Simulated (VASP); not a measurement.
## Cu2O (Cuprite): the band gap up a ladder of functionals

Which functional reproduces the measured band gap of Cu2O (Cuprite), and what does it cost? The levels: LDA, PBEsol, PBE, r2SCAN, TB-mBJ, LAK, HSE06, r2SCAN-EpsX and B3LYP. The start is a cell from a database of measured crystal structures.

Main program and level: VASP 6.6.1; LDA; plane waves and PAW (Cu, O), in the first sound run; inputs show where later runs differ.

Experimental background.

“Importance of surface oxygen vacancies for ultrafast hot carrier relaxation and transport in Cu2O” (2021, arxiv:2103.03167) quotes from earlier work for Cu2O, cuprite (literature value for bulk): band gap (direct band gap, experimental column) 2.17 eV.

Most raw output is cut from this account.

## (1) Set-up

The structure is cubic, space group Pn-3m (No. 224). The conventional cell has a = 4.269 Å, b = 4.269 Å, c = 4.269 Å, α = 90.00°, β = 90.00°, γ = 90.00°. Cu has 2 O at 1.85 Å nearest. O has 4 Cu at 1.85 Å nearest. Farther neighbours and most contacts between anions are not listed.

Coordinates:

```xyz
6
Lattice="4.2685 0.0000 0.0000 0.0000 4.2685 0.0000 0.0000 0.0000 4.2685" Properties=species:S:1:pos:R:3 pbc="T T T"
Cu    1.0671    1.0671    1.0671
Cu    1.0671    3.2014    3.2014
Cu    3.2014    3.2014    1.0671
Cu    3.2014    1.0671    3.2014
O     0.0000    0.0000    0.0000
O     2.1343    2.1343    2.1343
```

## (2) Bands with LDA

The mesh alone shows little of the dispersion and can miss band extrema, so KPOINTS_OPT adds a path through the symmetry points after the self-consistent cycle. LDA, the lowest rung, knows the local density alone.

Contents of INCAR:

```
SYSTEM = Cu2O
PREC = Accurate
ENCUT = 520
EDIFF = 1E-06
NELM = 100
ISMEAR = 0
SIGMA = 0.02
LREAL = .FALSE.
ALGO = Normal
GGA = CA
NBANDS = 44
LASPH = .TRUE.
LORBIT = 11
LWAVE = .FALSE.
LCHARG = .FALSE.
KPAR = 2
NCORE = 4
```

Contents of POSCAR:

```
Cu2O
1.0
    4.2685000000      0.0000000000      0.0000000000
    0.0000000000      4.2685000000      0.0000000000
    0.0000000000      0.0000000000      4.2685000000
Cu O
4 2
Direct
    0.2500000000      0.2500000000      0.2500000000
    0.2500000000      0.7500000000      0.7500000000
    0.7500000000      0.7500000000      0.2500000000
    0.7500000000      0.2500000000      0.7500000000
    0.0000000000      0.0000000000      0.0000000000
    0.5000000000      0.5000000000      0.5000000000
```

Contents of KPOINTS:

```
Automatic mesh
0
Gamma
3 3 3
0 0 0
```

Contents of KPOINTS_OPT:

```
Line mode
16
Line-mode
Reciprocal
  0.00000000   0.00000000   0.00000000 GAMMA
  0.00000000   0.50000000   0.00000000 X

  0.00000000   0.50000000   0.00000000 X
  0.50000000   0.50000000   0.00000000 M

  0.50000000   0.50000000   0.00000000 M
  0.00000000   0.00000000   0.00000000 GAMMA

  0.00000000   0.00000000   0.00000000 GAMMA
  0.50000000   0.50000000   0.50000000 R

  0.50000000   0.50000000   0.50000000 R
  0.00000000   0.50000000   0.00000000 X

  0.50000000   0.50000000   0.00000000 M
  0.50000000   0.50000000   0.50000000 R
```

Potentials, in the order of the species: Cu and O (PBE family, release 64).

On the command line:

```bash
> mpirun -np 8 vasp_std
```

Run time: 11 s. Hardware: 8 MPI ranks of Intel Xeon 6975P-C (Granite Rapids), shared host; peak memory 1 GiB.

The PAW data sets were made with PBE, though LDA sets exist; this is a small mismatch. At this level the cell is under a tension of 7.5 GPa, so at these settings it is away from equilibrium.

Numbers from this step:

```
SCF cycles                        : 14
electrons                         : 56
bands                             : 44
irreducible k-points              : 4
symmetry operations               : 48
free energy (TOTEN)               : -32.57 eV
Fermi energy                      : 4.402 eV
pressure                          : -7.460 GPa
metallic                          : no
least gap on mesh and path        : 0.5313 eV
least direct gap on mesh and path : 0.5314 eV
valence top at k                  : 0, 0, 0
conduction bottom at k            : 0, 0, 0
least direct gap at k             : 0, 0, 0
```

Electronic bands along the path, in eV, zero at the valence-band top; v1 is the highest filled band, c1 the lowest empty one:

| point | v4 | v3 | v2 | v1 | c1 | c2 | c3 | c4 |
| --- | --- | --- | --- | --- | --- | --- | --- | --- |
| Γ | -1.56 | 0.00 | 0.00 | 0.00 | 0.53 | 1.24 | 1.24 | 7.85 |
| 0.53 of the way | -1.51 | -1.43 | -0.17 | -0.17 | 1.13 | 2.26 | 2.65 | 6.76 |
| X | -1.17 | -1.17 | -0.40 | -0.40 | 2.26 | 2.26 | 4.22 | 4.22 |
| 0.53 of the way | -1.22 | -1.22 | -0.56 | -0.56 | 2.21 | 2.21 | 3.88 | 3.88 |
| M | -1.19 | -1.19 | -0.66 | -0.66 | 1.90 | 1.90 | 3.84 | 3.84 |
| 0.53 of the way | -1.50 | -1.19 | -0.55 | -0.25 | 1.37 | 2.50 | 3.05 | 5.62 |
| Γ | -1.56 | 0.00 | 0.00 | 0.00 | 0.53 | 1.24 | 1.24 | 7.85 |
| 0.47 of the way | -1.52 | -0.85 | -0.85 | -0.42 | 1.73 | 3.09 | 3.09 | 4.78 |
| R | -1.02 | -0.56 | -0.56 | -0.56 | 2.45 | 2.45 | 2.45 | 4.84 |
| 0.53 of the way | -1.30 | -1.09 | -0.68 | -0.57 | 2.31 | 2.82 | 3.16 | 4.43 |
| X | -1.17 | -1.17 | -0.40 | -0.40 | 2.26 | 2.26 | 4.22 | 4.22 |
| jump to M | -1.19 | -1.19 | -0.66 | -0.66 | 1.90 | 1.90 | 3.84 | 3.84 |
| 0.47 of the way | -0.97 | -0.97 | -0.86 | -0.60 | 1.73 | 3.34 | 3.36 | 3.36 |
| R | -1.02 | -0.56 | -0.56 | -0.56 | 2.45 | 2.45 | 2.45 | 4.84 |

Of the projections kept (Cu, O), the largest for each band there; the rest of the weight can lie on other orbitals:

| point | v4 | v3 | v2 | v1 | c1 | c2 | c3 | c4 |
| --- | --- | --- | --- | --- | --- | --- | --- | --- |
| Γ | Cu 1.00 | Cu 0.86 | Cu 0.86 | Cu 0.86 | Cu 0.86 | Cu 1.00 | Cu 1.00 | Cu 0.63 |
| X | Cu 0.83 | Cu 0.83 | Cu 0.87 | Cu 0.87 | Cu 0.63 | Cu 0.63 | Cu 1.00 | Cu 1.00 |
| M | Cu 0.84 | Cu 0.84 | Cu 0.87 | Cu 0.87 | Cu 0.88 | Cu 0.88 | Cu 0.51 | Cu 0.51 |
| Γ | Cu 1.00 | Cu 0.86 | Cu 0.86 | Cu 0.86 | Cu 0.86 | Cu 1.00 | Cu 1.00 | Cu 0.63 |
| R | Cu 0.97 | Cu 0.92 | Cu 0.92 | Cu 0.92 | Cu 0.55 | Cu 0.55 | Cu 0.55 | Cu 0.63 |
| X | Cu 0.83 | Cu 0.83 | Cu 0.87 | Cu 0.87 | Cu 0.63 | Cu 0.63 | Cu 1.00 | Cu 1.00 |

The gap is 0.53 eV, direct at Γ. The direct gap lies -1.64 eV from the measured 2.17 eV.

## (3) Bands with PBEsol

This step: PBEsol; plane waves and PAW (Cu, O) (VASP 6.6.1).

PBEsol restores the gradient expansion of exchange and is tuned for the cells of solids.

Edit INCAR of step 2 so:

```diff
@@ -9,3 +9,3 @@
 ALGO = Normal
-GGA = CA
+GGA = PS
 NBANDS = 44
```

POSCAR is that of step 2.

KPOINTS is that of step 2.

KPOINTS_OPT is that of step 2.

On the command line:

```bash
> mpirun -np 8 vasp_std
```

It took 13 s on 8 MPI ranks; peak memory 1.1 GiB; 78 s of CPU time.

The PAW data sets were made with PBE, which is usual practice but a small mismatch for other functionals. At this level the cell is under a tension of 2.8 GPa, so at these settings it is away from equilibrium.

This step gave:

```yaml
free_energy_toten: -29.91 eV
fermi_energy: 4.727 eV
pressure: -2.769 GPa
least_gap_on_mesh_and_path: 0.4902 eV
least_direct_gap_on_mesh_and_path: 0.4905 eV
```

Electronic bands along the path, in eV, zero at the valence-band top; v1 is the highest filled band, c1 the lowest empty one:

| point | v4 | v3 | v2 | v1 | c1 | c2 | c3 | c4 |
| --- | --- | --- | --- | --- | --- | --- | --- | --- |
| Γ | -1.56 | 0.00 | 0.00 | 0.00 | 0.49 | 1.19 | 1.19 | 7.86 |
| 0.53 of the way | -1.51 | -1.45 | -0.17 | -0.17 | 1.09 | 2.21 | 2.62 | 6.73 |
| X | -1.18 | -1.18 | -0.40 | -0.40 | 2.22 | 2.22 | 4.18 | 4.18 |
| 0.53 of the way | -1.23 | -1.23 | -0.55 | -0.55 | 2.17 | 2.17 | 3.85 | 3.85 |
| M | -1.19 | -1.19 | -0.66 | -0.66 | 1.86 | 1.86 | 3.82 | 3.82 |
| 0.53 of the way | -1.51 | -1.20 | -0.55 | -0.25 | 1.33 | 2.47 | 3.02 | 5.59 |
| Γ | -1.56 | 0.00 | 0.00 | 0.00 | 0.49 | 1.19 | 1.19 | 7.86 |
| 0.47 of the way | -1.52 | -0.86 | -0.86 | -0.42 | 1.69 | 3.06 | 3.06 | 4.74 |
| R | -1.01 | -0.57 | -0.57 | -0.57 | 2.40 | 2.40 | 2.40 | 4.84 |
| 0.53 of the way | -1.31 | -1.10 | -0.67 | -0.56 | 2.27 | 2.78 | 3.12 | 4.41 |
| X | -1.18 | -1.18 | -0.40 | -0.40 | 2.22 | 2.22 | 4.18 | 4.18 |
| jump to M | -1.19 | -1.19 | -0.66 | -0.66 | 1.86 | 1.86 | 3.82 | 3.82 |
| 0.47 of the way | -0.98 | -0.98 | -0.85 | -0.60 | 1.68 | 3.30 | 3.33 | 3.33 |
| R | -1.01 | -0.57 | -0.57 | -0.57 | 2.40 | 2.40 | 2.40 | 4.84 |

Of the projections kept (Cu, O), the largest for each band there; the rest of the weight can lie on other orbitals:

| point | v4 | v3 | v2 | v1 | c1 | c2 | c3 | c4 |
| --- | --- | --- | --- | --- | --- | --- | --- | --- |
| Γ | Cu 1.00 | Cu 0.86 | Cu 0.86 | Cu 0.86 | Cu 0.87 | Cu 1.00 | Cu 1.00 | Cu 0.63 |
| X | Cu 0.84 | Cu 0.84 | Cu 0.87 | Cu 0.87 | Cu 0.64 | Cu 0.64 | Cu 1.00 | Cu 1.00 |
| M | Cu 0.84 | Cu 0.84 | Cu 0.87 | Cu 0.87 | Cu 0.88 | Cu 0.88 | Cu 0.51 | Cu 0.51 |
| Γ | Cu 1.00 | Cu 0.86 | Cu 0.86 | Cu 0.86 | Cu 0.87 | Cu 1.00 | Cu 1.00 | Cu 0.63 |
| R | Cu 0.97 | Cu 0.92 | Cu 0.92 | Cu 0.92 | Cu 0.54 | Cu 0.54 | Cu 0.54 | Cu 0.63 |
| X | Cu 0.84 | Cu 0.84 | Cu 0.87 | Cu 0.87 | Cu 0.64 | Cu 0.64 | Cu 1.00 | Cu 1.00 |

The gap is 0.49 eV, direct at Γ. Against LDA that is -0.04 eV; the cost is about the same. The direct gap lies -1.68 eV from the measured 2.17 eV.

## (4) Bands with PBE

This step: PBE; plane waves and PAW (Cu, O) (VASP 6.6.1).

PBE, the usual starting point, adds the gradient of the density.

Edit INCAR of step 3 so:

```diff
@@ -9,3 +9,3 @@
 ALGO = Normal
-GGA = PS
+GGA = PE
 NBANDS = 44
```

POSCAR is that of step 3.

KPOINTS is that of step 3.

KPOINTS_OPT is that of step 3.

On the command line:

```bash
> mpirun -np 8 vasp_std
```

The job ended after 13 s (8 MPI ranks; peak memory 1.1 GiB; 78 s of CPU time).

At this level the cell is under a pressure of 3.7 GPa, so at these settings it is away from equilibrium.

The electronic bands at the labelled points (eV, zero at the valence-band top; v1 is the highest filled band, c1 the lowest empty one):

| point | v4 | v3 | v2 | v1 | c1 | c2 | c3 | c4 |
| --- | --- | --- | --- | --- | --- | --- | --- | --- |
| Γ | -1.57 | 0.00 | 0.00 | 0.00 | 0.53 | 1.26 | 1.26 | 7.91 |
| 0.53 of the way | -1.52 | -1.43 | -0.17 | -0.17 | 1.12 | 2.28 | 2.66 | 6.78 |
| X | -1.19 | -1.19 | -0.39 | -0.39 | 2.25 | 2.25 | 4.23 | 4.23 |
| 0.53 of the way | -1.24 | -1.24 | -0.54 | -0.54 | 2.21 | 2.21 | 3.89 | 3.89 |
| M | -1.20 | -1.20 | -0.65 | -0.65 | 1.91 | 1.91 | 3.85 | 3.85 |
| 0.53 of the way | -1.51 | -1.19 | -0.54 | -0.24 | 1.36 | 2.52 | 3.06 | 5.65 |
| Γ | -1.57 | 0.00 | 0.00 | 0.00 | 0.53 | 1.26 | 1.26 | 7.91 |
| 0.47 of the way | -1.51 | -0.86 | -0.86 | -0.41 | 1.72 | 3.11 | 3.11 | 4.81 |
| R | -0.98 | -0.57 | -0.57 | -0.57 | 2.47 | 2.47 | 2.47 | 4.87 |
| 0.53 of the way | -1.31 | -1.10 | -0.66 | -0.56 | 2.31 | 2.82 | 3.18 | 4.46 |
| X | -1.19 | -1.19 | -0.39 | -0.39 | 2.25 | 2.25 | 4.23 | 4.23 |
| jump to M | -1.20 | -1.20 | -0.65 | -0.65 | 1.91 | 1.91 | 3.85 | 3.85 |
| 0.47 of the way | -0.98 | -0.98 | -0.83 | -0.60 | 1.75 | 3.36 | 3.38 | 3.38 |
| R | -0.98 | -0.57 | -0.57 | -0.57 | 2.47 | 2.47 | 2.47 | 4.87 |

Of the projections kept (Cu, O), the largest for each band there; the rest of the weight can lie on other orbitals:

| point | v4 | v3 | v2 | v1 | c1 | c2 | c3 | c4 |
| --- | --- | --- | --- | --- | --- | --- | --- | --- |
| Γ | Cu 1.00 | Cu 0.86 | Cu 0.86 | Cu 0.86 | Cu 0.87 | Cu 1.00 | Cu 1.00 | Cu 0.64 |
| X | Cu 0.84 | Cu 0.84 | Cu 0.87 | Cu 0.87 | Cu 0.64 | Cu 0.64 | Cu 1.00 | Cu 1.00 |
| M | Cu 0.84 | Cu 0.84 | Cu 0.87 | Cu 0.87 | Cu 0.88 | Cu 0.88 | Cu 0.51 | Cu 0.51 |
| Γ | Cu 1.00 | Cu 0.86 | Cu 0.86 | Cu 0.86 | Cu 0.87 | Cu 1.00 | Cu 1.00 | Cu 0.64 |
| R | Cu 0.98 | Cu 0.92 | Cu 0.92 | Cu 0.92 | Cu 0.55 | Cu 0.55 | Cu 0.55 | Cu 0.63 |
| X | Cu 0.84 | Cu 0.84 | Cu 0.87 | Cu 0.87 | Cu 0.64 | Cu 0.64 | Cu 1.00 | Cu 1.00 |

The gap is 0.53 eV, direct at Γ. Against LDA that is -0.01 eV; the cost is about the same. The direct gap lies -1.64 eV from the measured 2.17 eV.

## (5) Bands with r2SCAN

This step: r2SCAN; plane waves and PAW (Cu, O) (VASP 6.6.1).

r2SCAN adds the kinetic-energy density, costs more than a GGA and is run with LASPH.

Edit INCAR of step 4 so:

```diff
@@ -9,5 +9,5 @@
 ALGO = Normal
-GGA = PE
+METAGGA = R2SCAN
+LASPH = .TRUE.
 NBANDS = 44
-LASPH = .TRUE.
 LORBIT = 11
```

POSCAR is that of step 4.

KPOINTS is that of step 4.

KPOINTS_OPT is that of step 4.

On the command line:

```bash
> mpirun -np 8 vasp_std
```

The job ended after 36 s (8 MPI ranks; peak memory 1.1 GiB; 3.8 min of CPU time).

The electronic bands at the labelled points (eV, zero at the valence-band top; v1 is the highest filled band, c1 the lowest empty one):

| point | v4 | v3 | v2 | v1 | c1 | c2 | c3 | c4 |
| --- | --- | --- | --- | --- | --- | --- | --- | --- |
| Γ | -1.64 | 0.00 | 0.00 | 0.00 | 0.75 | 1.52 | 1.52 | 8.42 |
| 0.53 of the way | -1.60 | -1.43 | -0.16 | -0.16 | 1.36 | 2.54 | 2.90 | 7.14 |
| X | -1.27 | -1.27 | -0.37 | -0.37 | 2.51 | 2.51 | 4.53 | 4.53 |
| 0.53 of the way | -1.32 | -1.32 | -0.54 | -0.54 | 2.49 | 2.49 | 4.20 | 4.20 |
| M | -1.28 | -1.28 | -0.65 | -0.65 | 2.20 | 2.20 | 4.15 | 4.15 |
| 0.53 of the way | -1.58 | -1.22 | -0.55 | -0.24 | 1.60 | 2.78 | 3.32 | 6.01 |
| Γ | -1.64 | 0.00 | 0.00 | 0.00 | 0.75 | 1.52 | 1.52 | 8.42 |
| 0.47 of the way | -1.55 | -0.88 | -0.88 | -0.40 | 1.97 | 3.38 | 3.38 | 5.19 |
| R | -0.93 | -0.59 | -0.59 | -0.59 | 2.75 | 2.75 | 2.75 | 5.24 |
| 0.53 of the way | -1.36 | -1.16 | -0.63 | -0.57 | 2.58 | 3.10 | 3.47 | 4.80 |
| X | -1.27 | -1.27 | -0.37 | -0.37 | 2.51 | 2.51 | 4.53 | 4.53 |
| jump to M | -1.28 | -1.28 | -0.65 | -0.65 | 2.20 | 2.20 | 4.15 | 4.15 |
| 0.47 of the way | -1.02 | -1.02 | -0.80 | -0.61 | 2.02 | 3.66 | 3.66 | 3.68 |
| R | -0.93 | -0.59 | -0.59 | -0.59 | 2.75 | 2.75 | 2.75 | 5.24 |

Of the projections kept (Cu, O), the largest for each band there; the rest of the weight can lie on other orbitals:

| point | v4 | v3 | v2 | v1 | c1 | c2 | c3 | c4 |
| --- | --- | --- | --- | --- | --- | --- | --- | --- |
| Γ | Cu 1.00 | Cu 0.87 | Cu 0.87 | Cu 0.87 | Cu 0.88 | Cu 1.00 | Cu 1.00 | Cu 0.65 |
| X | Cu 0.84 | Cu 0.84 | Cu 0.88 | Cu 0.88 | Cu 0.65 | Cu 0.65 | Cu 1.00 | Cu 1.00 |
| M | Cu 0.84 | Cu 0.84 | Cu 0.88 | Cu 0.88 | Cu 0.89 | Cu 0.89 | Cu 0.53 | Cu 0.53 |
| Γ | Cu 1.00 | Cu 0.87 | Cu 0.87 | Cu 0.87 | Cu 0.88 | Cu 1.00 | Cu 1.00 | Cu 0.65 |
| R | Cu 0.98 | Cu 0.92 | Cu 0.92 | Cu 0.92 | Cu 0.57 | Cu 0.57 | Cu 0.57 | Cu 0.65 |
| X | Cu 0.84 | Cu 0.84 | Cu 0.88 | Cu 0.88 | Cu 0.65 | Cu 0.65 | Cu 1.00 | Cu 1.00 |

The gap is 0.75 eV, direct at Γ. Against LDA that is +0.22 eV; this run took 3.2 times the core time. The direct gap lies -1.42 eV from the measured 2.17 eV.

## (6) Bands with TB-mBJ

This step: TB-mBJ; plane waves and PAW (Cu, O) (VASP 6.6.1).

TB-mBJ is a local potential fitted to gaps: it costs far less than a hybrid but gives no energy.

Edit INCAR of step 5 so:

```diff
@@ -4,3 +4,3 @@
 EDIFF = 1E-06
-NELM = 100
+NELM = 150
 ISMEAR = 0
@@ -9,3 +9,3 @@
 ALGO = Normal
-METAGGA = R2SCAN
+METAGGA = MBJ
 LASPH = .TRUE.
```

POSCAR is that of step 5.

KPOINTS is that of step 5.

KPOINTS_OPT is that of step 5.

On the command line:

```bash
> mpirun -np 8 vasp_std
```

Elapsed: 24 s, on 8 MPI ranks; peak memory 1.2 GiB; 2.5 min of CPU time.

This functional is a potential without an energy, so its energies, forces and stress mean nothing and are not read.

Electronic bands along the path, in eV, zero at the valence-band top; v1 is the highest filled band, c1 the lowest empty one:

| point | v4 | v3 | v2 | v1 | c1 | c2 | c3 | c4 |
| --- | --- | --- | --- | --- | --- | --- | --- | --- |
| Γ | -1.65 | 0.00 | 0.00 | 0.00 | 0.79 | 1.83 | 1.83 | 8.61 |
| 0.53 of the way | -1.70 | -1.29 | -0.14 | -0.14 | 1.35 | 2.79 | 2.93 | 7.34 |
| X | -1.45 | -1.45 | -0.30 | -0.30 | 2.46 | 2.46 | 4.74 | 4.74 |
| 0.53 of the way | -1.49 | -1.49 | -0.47 | -0.47 | 2.53 | 2.53 | 4.28 | 4.28 |
| M | -1.47 | -1.47 | -0.59 | -0.59 | 2.35 | 2.35 | 4.12 | 4.12 |
| 0.53 of the way | -1.70 | -1.13 | -0.49 | -0.21 | 1.59 | 2.93 | 3.37 | 6.21 |
| Γ | -1.65 | 0.00 | 0.00 | 0.00 | 0.79 | 1.83 | 1.83 | 8.61 |
| 0.47 of the way | -1.62 | -0.81 | -0.81 | -0.37 | 1.95 | 3.46 | 3.46 | 5.36 |
| R | -0.79 | -0.55 | -0.55 | -0.55 | 2.90 | 2.90 | 2.90 | 5.28 |
| 0.53 of the way | -1.39 | -1.27 | -0.55 | -0.50 | 2.64 | 3.06 | 3.64 | 4.91 |
| X | -1.45 | -1.45 | -0.30 | -0.30 | 2.46 | 2.46 | 4.74 | 4.74 |
| jump to M | -1.47 | -1.47 | -0.59 | -0.59 | 2.35 | 2.35 | 4.12 | 4.12 |
| 0.47 of the way | -1.05 | -1.05 | -0.69 | -0.57 | 2.23 | 3.72 | 3.72 | 3.74 |
| R | -0.79 | -0.55 | -0.55 | -0.55 | 2.90 | 2.90 | 2.90 | 5.28 |

Of the projections kept (Cu, O), the largest for each band there; the rest of the weight can lie on other orbitals:

| point | v4 | v3 | v2 | v1 | c1 | c2 | c3 | c4 |
| --- | --- | --- | --- | --- | --- | --- | --- | --- |
| Γ | Cu 1.00 | Cu 0.87 | Cu 0.87 | Cu 0.87 | Cu 0.88 | Cu 1.00 | Cu 1.00 | Cu 0.67 |
| X | Cu 0.87 | Cu 0.87 | Cu 0.88 | Cu 0.88 | Cu 0.68 | Cu 0.68 | Cu 1.00 | Cu 1.00 |
| M | Cu 0.87 | Cu 0.87 | Cu 0.89 | Cu 0.89 | Cu 0.90 | Cu 0.90 | Cu 0.56 | Cu 0.56 |
| Γ | Cu 1.00 | Cu 0.87 | Cu 0.87 | Cu 0.87 | Cu 0.88 | Cu 1.00 | Cu 1.00 | Cu 0.67 |
| R | Cu 0.98 | Cu 0.92 | Cu 0.92 | Cu 0.92 | Cu 0.62 | Cu 0.62 | Cu 0.62 | Cu 0.68 |
| X | Cu 0.87 | Cu 0.87 | Cu 0.88 | Cu 0.88 | Cu 0.68 | Cu 0.68 | Cu 1.00 | Cu 1.00 |

The gap is 0.79 eV, direct at Γ. Against LDA that is +0.26 eV; this run took 2.1 times the core time. The direct gap lies -1.38 eV from the measured 2.17 eV.

## (7) Bands with LAK

This step: LAK; plane waves and PAW (Cu, O) (VASP 6.6.1).

LAK is a meta-GGA built to open gaps without exact exchange.

Edit INCAR of step 6 so:

```diff
@@ -4,3 +4,3 @@
 EDIFF = 1E-06
-NELM = 150
+NELM = 100
 ISMEAR = 0
@@ -9,3 +9,3 @@
 ALGO = Normal
-METAGGA = MBJ
+METAGGA = LAK
 LASPH = .TRUE.
```

POSCAR is that of step 6.

KPOINTS is that of step 6.

KPOINTS_OPT is that of step 6.

On the command line:

```bash
> mpirun -np 8 vasp_std
```

Run time: 40 s. Hardware: 8 MPI ranks; peak memory 1.1 GiB.

At this level the cell is under a pressure of 6.8 GPa, so at these settings it is away from equilibrium.

The electronic bands at the labelled points (eV, zero at the valence-band top; v1 is the highest filled band, c1 the lowest empty one):

| point | v4 | v3 | v2 | v1 | c1 | c2 | c3 | c4 |
| --- | --- | --- | --- | --- | --- | --- | --- | --- |
| Γ | -1.67 | 0.00 | 0.00 | 0.00 | 0.92 | 1.69 | 1.69 | 8.62 |
| 0.53 of the way | -1.65 | -1.41 | -0.16 | -0.16 | 1.52 | 2.68 | 3.03 | 7.26 |
| X | -1.33 | -1.33 | -0.35 | -0.35 | 2.66 | 2.66 | 4.66 | 4.66 |
| 0.53 of the way | -1.38 | -1.38 | -0.52 | -0.52 | 2.65 | 2.65 | 4.34 | 4.34 |
| M | -1.34 | -1.34 | -0.64 | -0.64 | 2.37 | 2.37 | 4.29 | 4.29 |
| 0.53 of the way | -1.62 | -1.22 | -0.54 | -0.23 | 1.76 | 2.93 | 3.45 | 6.15 |
| Γ | -1.67 | 0.00 | 0.00 | 0.00 | 0.92 | 1.69 | 1.69 | 8.62 |
| 0.47 of the way | -1.57 | -0.88 | -0.88 | -0.38 | 2.12 | 3.51 | 3.51 | 5.38 |
| R | -0.86 | -0.60 | -0.60 | -0.60 | 2.88 | 2.88 | 2.88 | 5.41 |
| 0.53 of the way | -1.38 | -1.21 | -0.59 | -0.57 | 2.72 | 3.25 | 3.60 | 4.96 |
| X | -1.33 | -1.33 | -0.35 | -0.35 | 2.66 | 2.66 | 4.66 | 4.66 |
| jump to M | -1.34 | -1.34 | -0.64 | -0.64 | 2.37 | 2.37 | 4.29 | 4.29 |
| 0.47 of the way | -1.05 | -1.05 | -0.74 | -0.62 | 2.18 | 3.79 | 3.79 | 3.85 |
| R | -0.86 | -0.60 | -0.60 | -0.60 | 2.88 | 2.88 | 2.88 | 5.41 |

Of the projections kept (Cu, O), the largest for each band there; the rest of the weight can lie on other orbitals:

| point | v4 | v3 | v2 | v1 | c1 | c2 | c3 | c4 |
| --- | --- | --- | --- | --- | --- | --- | --- | --- |
| Γ | Cu 1.00 | Cu 0.87 | Cu 0.87 | Cu 0.87 | Cu 0.88 | Cu 1.00 | Cu 1.00 | Cu 0.66 |
| X | Cu 0.84 | Cu 0.84 | Cu 0.88 | Cu 0.88 | Cu 0.67 | Cu 0.67 | Cu 1.00 | Cu 1.00 |
| M | Cu 0.84 | Cu 0.84 | Cu 0.89 | Cu 0.89 | Cu 0.90 | Cu 0.90 | Cu 0.55 | Cu 0.55 |
| Γ | Cu 1.00 | Cu 0.87 | Cu 0.87 | Cu 0.87 | Cu 0.88 | Cu 1.00 | Cu 1.00 | Cu 0.66 |
| R | Cu 0.98 | Cu 0.92 | Cu 0.92 | Cu 0.92 | Cu 0.60 | Cu 0.60 | Cu 0.60 | Cu 0.66 |
| X | Cu 0.84 | Cu 0.84 | Cu 0.88 | Cu 0.88 | Cu 0.67 | Cu 0.67 | Cu 1.00 | Cu 1.00 |

The gap is 0.92 eV, direct at Γ. Against LDA that is +0.39 eV; this run took 3.5 times the core time. The direct gap lies -1.25 eV from the measured 2.17 eV.

## (8) Starting orbitals for the hybrid

This step: PBE; plane waves and PAW (Cu, O) (VASP 6.6.1).

A hybrid converges badly from random orbitals, so a cheap semilocal run writes a WAVECAR on the same mesh first.

Contents of INCAR:

```
SYSTEM = Cu2O
PREC = Accurate
ENCUT = 520
EDIFF = 1E-05
NELM = 100
ISMEAR = 0
SIGMA = 0.02
LREAL = .FALSE.
ALGO = Normal
GGA = PE
NBANDS = 34
LASPH = .TRUE.
LORBIT = 11
LWAVE = .TRUE.
LCHARG = .FALSE.
KPAR = 2
NCORE = 4
```

POSCAR is that of step 7.

KPOINTS is that of step 7.

On the command line:

```bash
> mpirun -np 8 vasp_std
```

Elapsed: 2.4 s, on 8 MPI ranks; peak memory 0.96 GiB; 12 s of CPU time.

The gap is read on the k-mesh alone, so it is an upper bound where the band edges lie off the mesh. At this level the cell is under a pressure of 3.6 GPa, so at these settings it is away from equilibrium.

A gap read on the k-mesh alone can miss the band edges.

This step gave:

```
SCF cycles                     : 14
bands                          : 34
free energy (TOTEN)            : -27.23 eV
Fermi energy                   : 4.812 eV
pressure                       : 3.595 GPa
gap on the k-mesh              : 0.5257 eV
least direct gap on the k-mesh : 0.5257 eV
```

[end of part 1 of 2]

[Lines on the potential files, build, host, timing and source positions are cut from VASP's logs without a mark.]

[Logs are printed without paths, hosts, clocks, repeated set-up lines and the standing remarks that a program may print on its own settings, such as how far it seeks lower states.]

[Hosts, paths, dates, database ids (printed as entryN), source tags and the programs' standing remarks are cut or masked in the printed files.]

[A measured line is paired with the nearest computed mode of its activity, which favours agreement.]

[In band tables of VASP the shares of atoms and orbitals are scaled to a sum of 1 inside the atoms' spheres.]
